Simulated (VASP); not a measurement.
# Ta2O5 (C2) in VASP: single point with PBEsol

Aim: the single point of Ta2O5 with PBEsol.

Everything below comes from runs of VASP 6.6.1. Logs are shortened: lines on timing, memory, paths and dates and some standing lists are left out, and cuts for length are marked.

### Step 1. The cell of the first run

Symmetry: C2, No. 5, monoclinic system. The conventional cell has a = 5.924 Å, b = 5.076 Å, c = 5.749 Å, α = 90.00°, β = 117.45°, γ = 90.00°. Ta (site symmetry 1) has 7 O at 1.90 to 2.31 Å within 2.5 Å. O (site symmetry 1) has 3 Ta at 1.93 to 2.28 Å and 5 O at 2.26 to 2.49 Å within 2.6 Å. Within 2.7 Å of O (site symmetry 1) lie 2 Ta at 1.90 to 1.98 Å and 6 O at 2.37 to 2.65 Å. Within 2.8 Å of O (site symmetry 2) lie 4 Ta at 2.15 to 2.31 Å and 6 O at 2.30 to 2.56 Å.

### Step 2. Single point, PBEsol

INCAR reads:

```
SYSTEM = Ta2O5
  PREC = Accurate
  ENCUT = 520
  EDIFF = 1E-6
  ISMEAR = 0
  SIGMA = 0.05
  LREAL = .FALSE.
  LASPH = .TRUE.
  NELM = 60
  ALGO = Normal
  ISIF = 2
  LWAVE = .FALSE.
  LCHARG = .TRUE.
  GGA = PS
  LELF = .TRUE.
  LVHAR = .TRUE.
  NBANDS = 65
```

KPOINTS reads:

```
regular mesh
0
G
  7 7 3
  0 0 0
```

POSCAR reads:

```
Ta2O5
1.0
   -2.9621467470      2.5380406705     -0.0166874688
   -2.9621467470     -2.5380406705     -0.0166874688
    0.5666683217      0.0000000000     10.2079250587
Ta O
4 10
Direct
    0.9149055224      0.9951509573      0.1461170708
    0.4149055224      0.4951509573      0.6461170708
    0.5048490427      0.5850944776      0.3538829292
    0.0048490427      0.0850944776      0.8538829292
    0.6925518669      0.1015831728      0.3257416382
    0.1925518669      0.6015831728      0.8257416382
    0.2368850303      0.3662095707      0.4781571486
    0.7368850303      0.8662095707      0.9781571486
    0.9776022812      0.5223977188      0.2500000000
    0.4776022812      0.0223977188      0.7500000000
    0.1337904293      0.2631149697      0.0218428514
    0.6337904293      0.7631149697      0.5218428514
    0.3984168272      0.8074481331      0.1742583618
    0.8984168272      0.3074481331      0.6742583618
```

Potentials or basis: VASP PAW PBE potentials, release 64 (Ta_pv, O).

Run with:

```
cat potpaw_PBE.64/Ta_pv/POTCAR potpaw_PBE.64/O/POTCAR > POTCAR
mpirun -np 1 vasp_std > vasp.out
```

OUTCAR:

```text
SYSTEM = Ta2O5
   PREC = Accurate
   ENCUT = 520
   EDIFF = 1E-6
   ISMEAR = 0
   LREAL = .FALSE.
   LASPH = .TRUE.
   NELM = 60
   ISIF = 2
   GGA = PS

 ion  position               nearest neighbor table
   1  0.915  0.995  0.146-   8 1.90  13 1.93  11 1.98   5 2.06   9 2.15  13 2.28   9 2.31   4 3.07
                             3 3.32   3 3.33   3 3.33
   2  0.415  0.495  0.646-   7 1.90  14 1.93  12 1.98   6 2.06  10 2.15  14 2.28  10 2.31   3 3.07
                             4 3.32   4 3.33   4 3.33
   3  0.505  0.585  0.354-  12 1.90   5 1.93   7 1.98  13 2.06   9 2.15   5 2.28   9 2.31   2 3.07
                             1 3.32   1 3.33   1 3.33
   4  0.005  0.085  0.854-  11 1.90   6 1.93   8 1.98  14 2.06  10 2.15   6 2.28  10 2.31   1 3.07
                             2 3.32   2 3.33   2 3.33
   5  0.693  0.102  0.326-   3 1.93   1 2.06   3 2.28
   6  0.193  0.602  0.826-   4 1.93   2 2.06   4 2.28
   7  0.237  0.366  0.478-   2 1.90   3 1.98
   8  0.737  0.866  0.978-   1 1.90   4 1.98
   9  0.978  0.522  0.250-   1 2.15   3 2.15   3 2.31   1 2.31
  10  0.478  0.022  0.750-   2 2.15   4 2.15   4 2.31   2 2.31
  11  0.134  0.263  0.022-   4 1.90   1 1.98
  12  0.634  0.763  0.522-   3 1.90   2 1.98
  13  0.398  0.807  0.174-   1 1.93   3 2.06   1 2.28
  14  0.898  0.307  0.674-   2 1.93   4 2.06   2 2.28

  LATTYP: Found a base centered monoclinic cell.
 ALAT       =     5.9243875033
 B/A-ratio  =     0.8568111620
 C/A-ratio  =     1.7256875190
 COS(beta)  =    -0.0610511920

  Lattice vectors:

 A1 = (  -2.9621467470,   2.5380406705,  -0.0166874688)
 A2 = (  -2.9621467470,  -2.5380406705,  -0.0166874688)
 A3 = (   0.5666683217,   0.0000000000,  10.2079250587)

Analysis of symmetry for initial positions (statically):
=====================================================================
 Subroutine PRICEL returns following result:

  LATTYP: Found a base centered monoclinic cell.
 ALAT       =     5.9243875033
 B/A-ratio  =     0.8568111620
 C/A-ratio  =     0.9704749936
 COS(beta)  =    -0.4609313614

  Lattice vectors:

 A1 = (   2.9621467470,  -2.5380406705,   0.0166874688)
 A2 = (   2.9621467470,   2.5380406705,   0.0166874688)
 A3 = (  -2.6788125861,   0.0000000000,   5.0872750606)

   2 primitive cells build up your supercell.

 Routine SETGRP: Setting up the symmetry group for a
 base centered monoclinic supercell.

 Subroutine GETGRP returns: Found  2 space group operations
 (whereof  2 operations were pure point group operations)
 out of a pool of  4 trial point group operations.

The static configuration has the point symmetry C_2 .

Analysis of symmetry for dynamics (positions and initial velocities):
=====================================================================
 Subroutine PRICEL returns following result:

  LATTYP: Found a base centered monoclinic cell.
 ALAT       =     5.9243875033
 B/A-ratio  =     0.8568111620
 C/A-ratio  =     0.9704749936
 COS(beta)  =    -0.4609313614

  Lattice vectors:

 A1 = (   2.9621467470,  -2.5380406705,   0.0166874688)
 A2 = (   2.9621467470,   2.5380406705,   0.0166874688)
 A3 = (  -2.6788125861,   0.0000000000,   5.0872750606)

   2 primitive cells build up your supercell.

 Routine SETGRP: Setting up the symmetry group for a
 base centered monoclinic supercell.

 Subroutine GETGRP returns: Found  2 space group operations
 (whereof  2 operations were pure point group operations)
 out of a pool of  4 trial point group operations.

The dynamic configuration has the point symmetry C_2 .

 Subroutine INISYM returns: Found  2 space group operations
 (whereof  2 operations are pure point group operations),
 and found     2 'primitive' translations

----------------------------------------------------------------------------------------

                                     Primitive cell

  volume of cell :      76.7197
[... 29 lines left out ...]

 KPOINTS: regular mesh

Automatic generation of k-mesh.
 Grid dimensions read from file:
 generate k-points for:    7    7    3

 Generating k-lattice:

  Cartesian coordinates                     Fractional coordinates (reciprocal lattice)
    -0.024121329  0.028143194  0.001339037     0.142857143  0.000000000 -0.000000000
    -0.024121329 -0.028143194  0.001339037     0.000000000  0.142857143 -0.000000000
    -0.000184018  0.000000000  0.032664583     0.000000000  0.000000000  0.333333333

  Length of vectors
     0.037090038  0.037090038  0.032665101

  Shift w.r.t. Gamma in fractional coordinates (k-lattice)
     0.000000000  0.000000000  0.000000000

 Subroutine IBZKPT returns following result:
 ===========================================

 Found     44 irreducible k-points:

 Following reciprocal coordinates:
            Coordinates               Weight
  0.000000  0.000000  0.000000      1.000000
  0.142857  0.000000  0.000000      4.000000
  0.285714  0.000000 -0.000000      4.000000
  0.428571  0.000000  0.000000      4.000000
  0.142857  0.142857  0.000000      2.000000
  0.285714  0.142857  0.000000      4.000000
[... 16 lines left out ...]
 -0.142857 -0.000000  0.333333      4.000000
  0.142857  0.142857  0.333333      2.000000
 [... further k-points ...]
   k-points           NKPTS =     44   k-points in BZ     NKDIM =     44   number of bands    NBANDS=     65
   number of dos      NEDOS =    301   number of ions     NIONS =     14
   total plane-waves  NPLWV =  72000
   dimension x,y,z NGX =    30 NGY =   30 NGZ =   80
   dimension x,y,z NGXF=    60 NGYF=   60 NGZF=  160
   ions per type =               4  10
   NGX,Y,Z   is equivalent  to a cutoff of  12.79, 12.79, 13.01 a.u.
   NGXF,Y,Z  is equivalent  to a cutoff of  25.57, 25.57, 26.02 a.u.
 SYSTEM =  Ta2O5
   PREC   = accura    normal or accurate (medium, high low for compatibility)
   ISTART =      0    job   : 0-new  1-cont  2-samecut
   ICHARG =      2    charge: 1-file 2-atom 10-const
   ISPIN  =      1    spin polarized calculation?
   LNONCOLLINEAR =      F non collinear calculations
   LSORBIT =      F    spin-orbit coupling
   LASPH  =      T    aspherical Exc in radial PAW
   ENCUT  =  520.0 eV  38.22 Ry    6.18 a.u.   7.25  7.25 19.01*2*pi/ulx,y,z
   NELM   =     60;   NELMIN=  2; NELMDL= -5     # of ELM steps
   EDIFF  = 0.1E-05   stopping-criterion for ELM
   LREAL  =      F    real-space projection
   EDIFFG = 0.1E-04   stopping-criterion for IOM
   NSW    =      0    number of steps for IOM
   IBRION =     -1    ionic relax: 0-MD 1-quasi-New 2-CG
   NFREE  =      0    steps in history (QN), initial steepest desc. (CG)
   ISIF   =      2    stress and relaxation
   ISYM   =      2    0-nonsym 1-usesym 2-fastsym
   POTIM  = 0.5000    time-step for ionic-motion
   TEBEG  =    0.0;   TEEND  =   0.0 temperature during run
   PSTRESS=    0.0 pullay stress
   NELECT =     104.0000    total number of electrons
   NUPDOWN=      -1.0000    fix difference up-down
   EMIN   =  10.00;   EMAX   =-10.00  energy-range for DOS
   EFERMI =   0.00;   METHOD = LEGACY
   ISMEAR =     0;   SIGMA  =   0.05  broadening in eV -4-tet -1-fermi 0-gaus
   EFERMI_NEDOS =   21; number of points for ismear=-14 and -15
   IALGO  =     38    algorithm
   IMIX   =      4    mixing-type and parameters
     AMIX     =   0.40;   BMIX     =  1.00
     AMIX_MAG =   1.60;   BMIX_MAG =  1.00
  volume/ion in A,a.u.               =      10.96        73.96
  Fermi-wavevector in a.u.,A,eV,Ry     =   1.438049  2.717519 28.136643  2.067985
  Thomas-Fermi vector in A             =   2.557059
   LORBIT       =      0    0 simple, 1 ext, 2 COOP (PROOUT), +10 PAW based schemes
   GGA     = PS    functional components
   LHFCALC =     F    Hartree Fock is set to
   AEXX    =    0.0000 exact exchange contribution
   IVDW    =     0    specifies the selected vdW correction
   LEPSILON=     F    determine dielectric tensor
   LRPA    =     F    only Hartree local field effects (RPA)
 non-spin polarized calculation
 Gauss-broadening in eV      SIGMA  =   0.05
  energy-cutoff  :      520.00
  volume of cell :      153.44
 maximum number of plane-waves:      4154
 NGX is ok and might be reduce to    30
   NGX = 15   NGY = 15   NGZ = 37

 number of electron     104.0000007 magnetization

 Free energy of the ion-electron system (eV)
  ---------------------------------------------------
  ext. energy  EPLUGINS =         0.00000000
  ---------------------------------------------------
  free energy    TOTEN  =      -137.21827409 eV

  energy without entropy =     -137.21827409  energy(sigma->0) =     -137.21827409

 E-fermi :   3.5828     XC(G=0): -11.7903

 val. band max:        3.2969918719   @ k =   0.0000   0.0000   0.0000
 cond. band min:       5.7535669392   @ k =   0.4286   0.0000   0.3333
 fundamental gap:      2.4565750673
 Fermi energy:         3.5827893700

 k-point     1 :       0.0000    0.0000    0.0000
  band No.  band energies     occupation
      1     -31.6299      2.00000
      2     -31.4958      2.00000
      3     -31.4563      2.00000
      4     -31.4370      2.00000
      5     -31.3633      2.00000
      6     -31.3175      2.00000
[... 1597 lines left out ...]
     63       9.0251      0.00000
     64       9.0541      0.00000

 [... further k-points ...]

 [bands above 64 left out]

------------------------ aborting loop because EDIFF is reached ----------------------------------------

  FORCE on cell =-STRESS in cart. coord.  units (eV):
  Direction    XX          YY          ZZ          XY          YZ          ZX
  --------------------------------------------------------------------------------------
  -------------------------------------------------------------------------------------
  Total        1.0580377      0.8178460      1.9356022      0.0000000      0.0000000      0.0633354
  in kB       11.0477784      8.5397534     20.2110983      0.0000000      0.0000000      0.6613327
  external PRESSURE =      13.2662101 kB  Pullay stress =       0.0000000 kB

 VOLUME and BASIS-vectors are now :
 -----------------------------------------------------------------------------
  energy-cutoff  :      520.00
  volume of cell :      153.44
      direct lattice vectors                 reciprocal lattice vectors
    -2.962146747  2.538040671 -0.016687469    -0.168849304  0.197002359  0.009373262
    -2.962146747 -2.538040671 -0.016687469    -0.168849304 -0.197002359  0.009373262
     0.566668322  0.000000000 10.207925059    -0.000552055  0.000000000  0.097993748

 POSITION                                       TOTAL-FORCE (eV/Angst)
 -----------------------------------------------------------------------------------
     -5.57507     -0.20367      1.45968         0.016554     -0.077327      0.127739
     -2.32959     -0.20367      6.58033         0.016554     -0.077327      0.127739
     -3.02804     -0.20367      3.59422        -0.016554     -0.077327     -0.127739
      0.21744     -0.20367      8.71487        -0.016554     -0.077327     -0.127739
     -2.16776      1.49990      3.31189         0.055217      0.073490      0.026830
     -1.88442     -1.03814      8.41586         0.055217      0.073490      0.026830
     -1.51550     -0.32823      4.87093         0.154861     -0.011199     -0.094979
     -4.19431     -0.32823      9.95820         0.154861     -0.011199     -0.094979
     -4.30155      1.15533      2.52695        -0.000000      0.030072      0.000000
     -1.05607      1.15533      7.64760        -0.000000      0.030072      0.000000
     -1.16331     -0.32823      0.21635        -0.154861     -0.011199      0.094979
     -3.84213     -0.32823      5.30362        -0.154861     -0.011199      0.094979
     -3.47320     -1.03814      1.75869        -0.055217      0.073490     -0.026830
     -3.18987      1.49990      6.86266        -0.055217      0.073490     -0.026830
 -----------------------------------------------------------------------------------
    total drift:                               -0.000000      0.000540      0.000000

  FREE ENERGIE OF THE ION-ELECTRON SYSTEM (eV)
  ---------------------------------------------------
  free  energy   TOTEN  =      -137.2182740854 eV

  energy  without entropy=     -137.2182740854  energy(sigma->0) =     -137.21827409
```

It took 5.8 min on 1 thread of AMD EPYC 7R13 (Zen 3), shared host; peak memory 0.42 GiB.

Results:

```yaml
Free_energy: -137.2183 eV
Pressure: 1.3 GPa
Largest_force: 0.182 eV/Å
Band_gap_on_the_k_mesh: 2.46 eV
```

Forces on the atoms (eV/Å):
```
Ta   0.017 -0.077  0.128
Ta   0.017 -0.077  0.128
Ta  -0.017 -0.077 -0.128
Ta  -0.017 -0.077 -0.128
O    0.055  0.073  0.027
O    0.055  0.073  0.027
O    0.155 -0.011 -0.095
O    0.155 -0.011 -0.095
O    0.000  0.030  0.000
O    0.000  0.030  0.000
O   -0.155 -0.011  0.095
O   -0.155 -0.011  0.095
O   -0.055  0.073 -0.027
O   -0.055  0.073 -0.027
```

Caveat: the PAW data sets were made with another functional, which shifts forces and pressure a little; spin-orbit coupling is left out, which moves the levels of the heavy elements; an odd mesh through Γ misses points on the zone boundary, where band edges can lie.
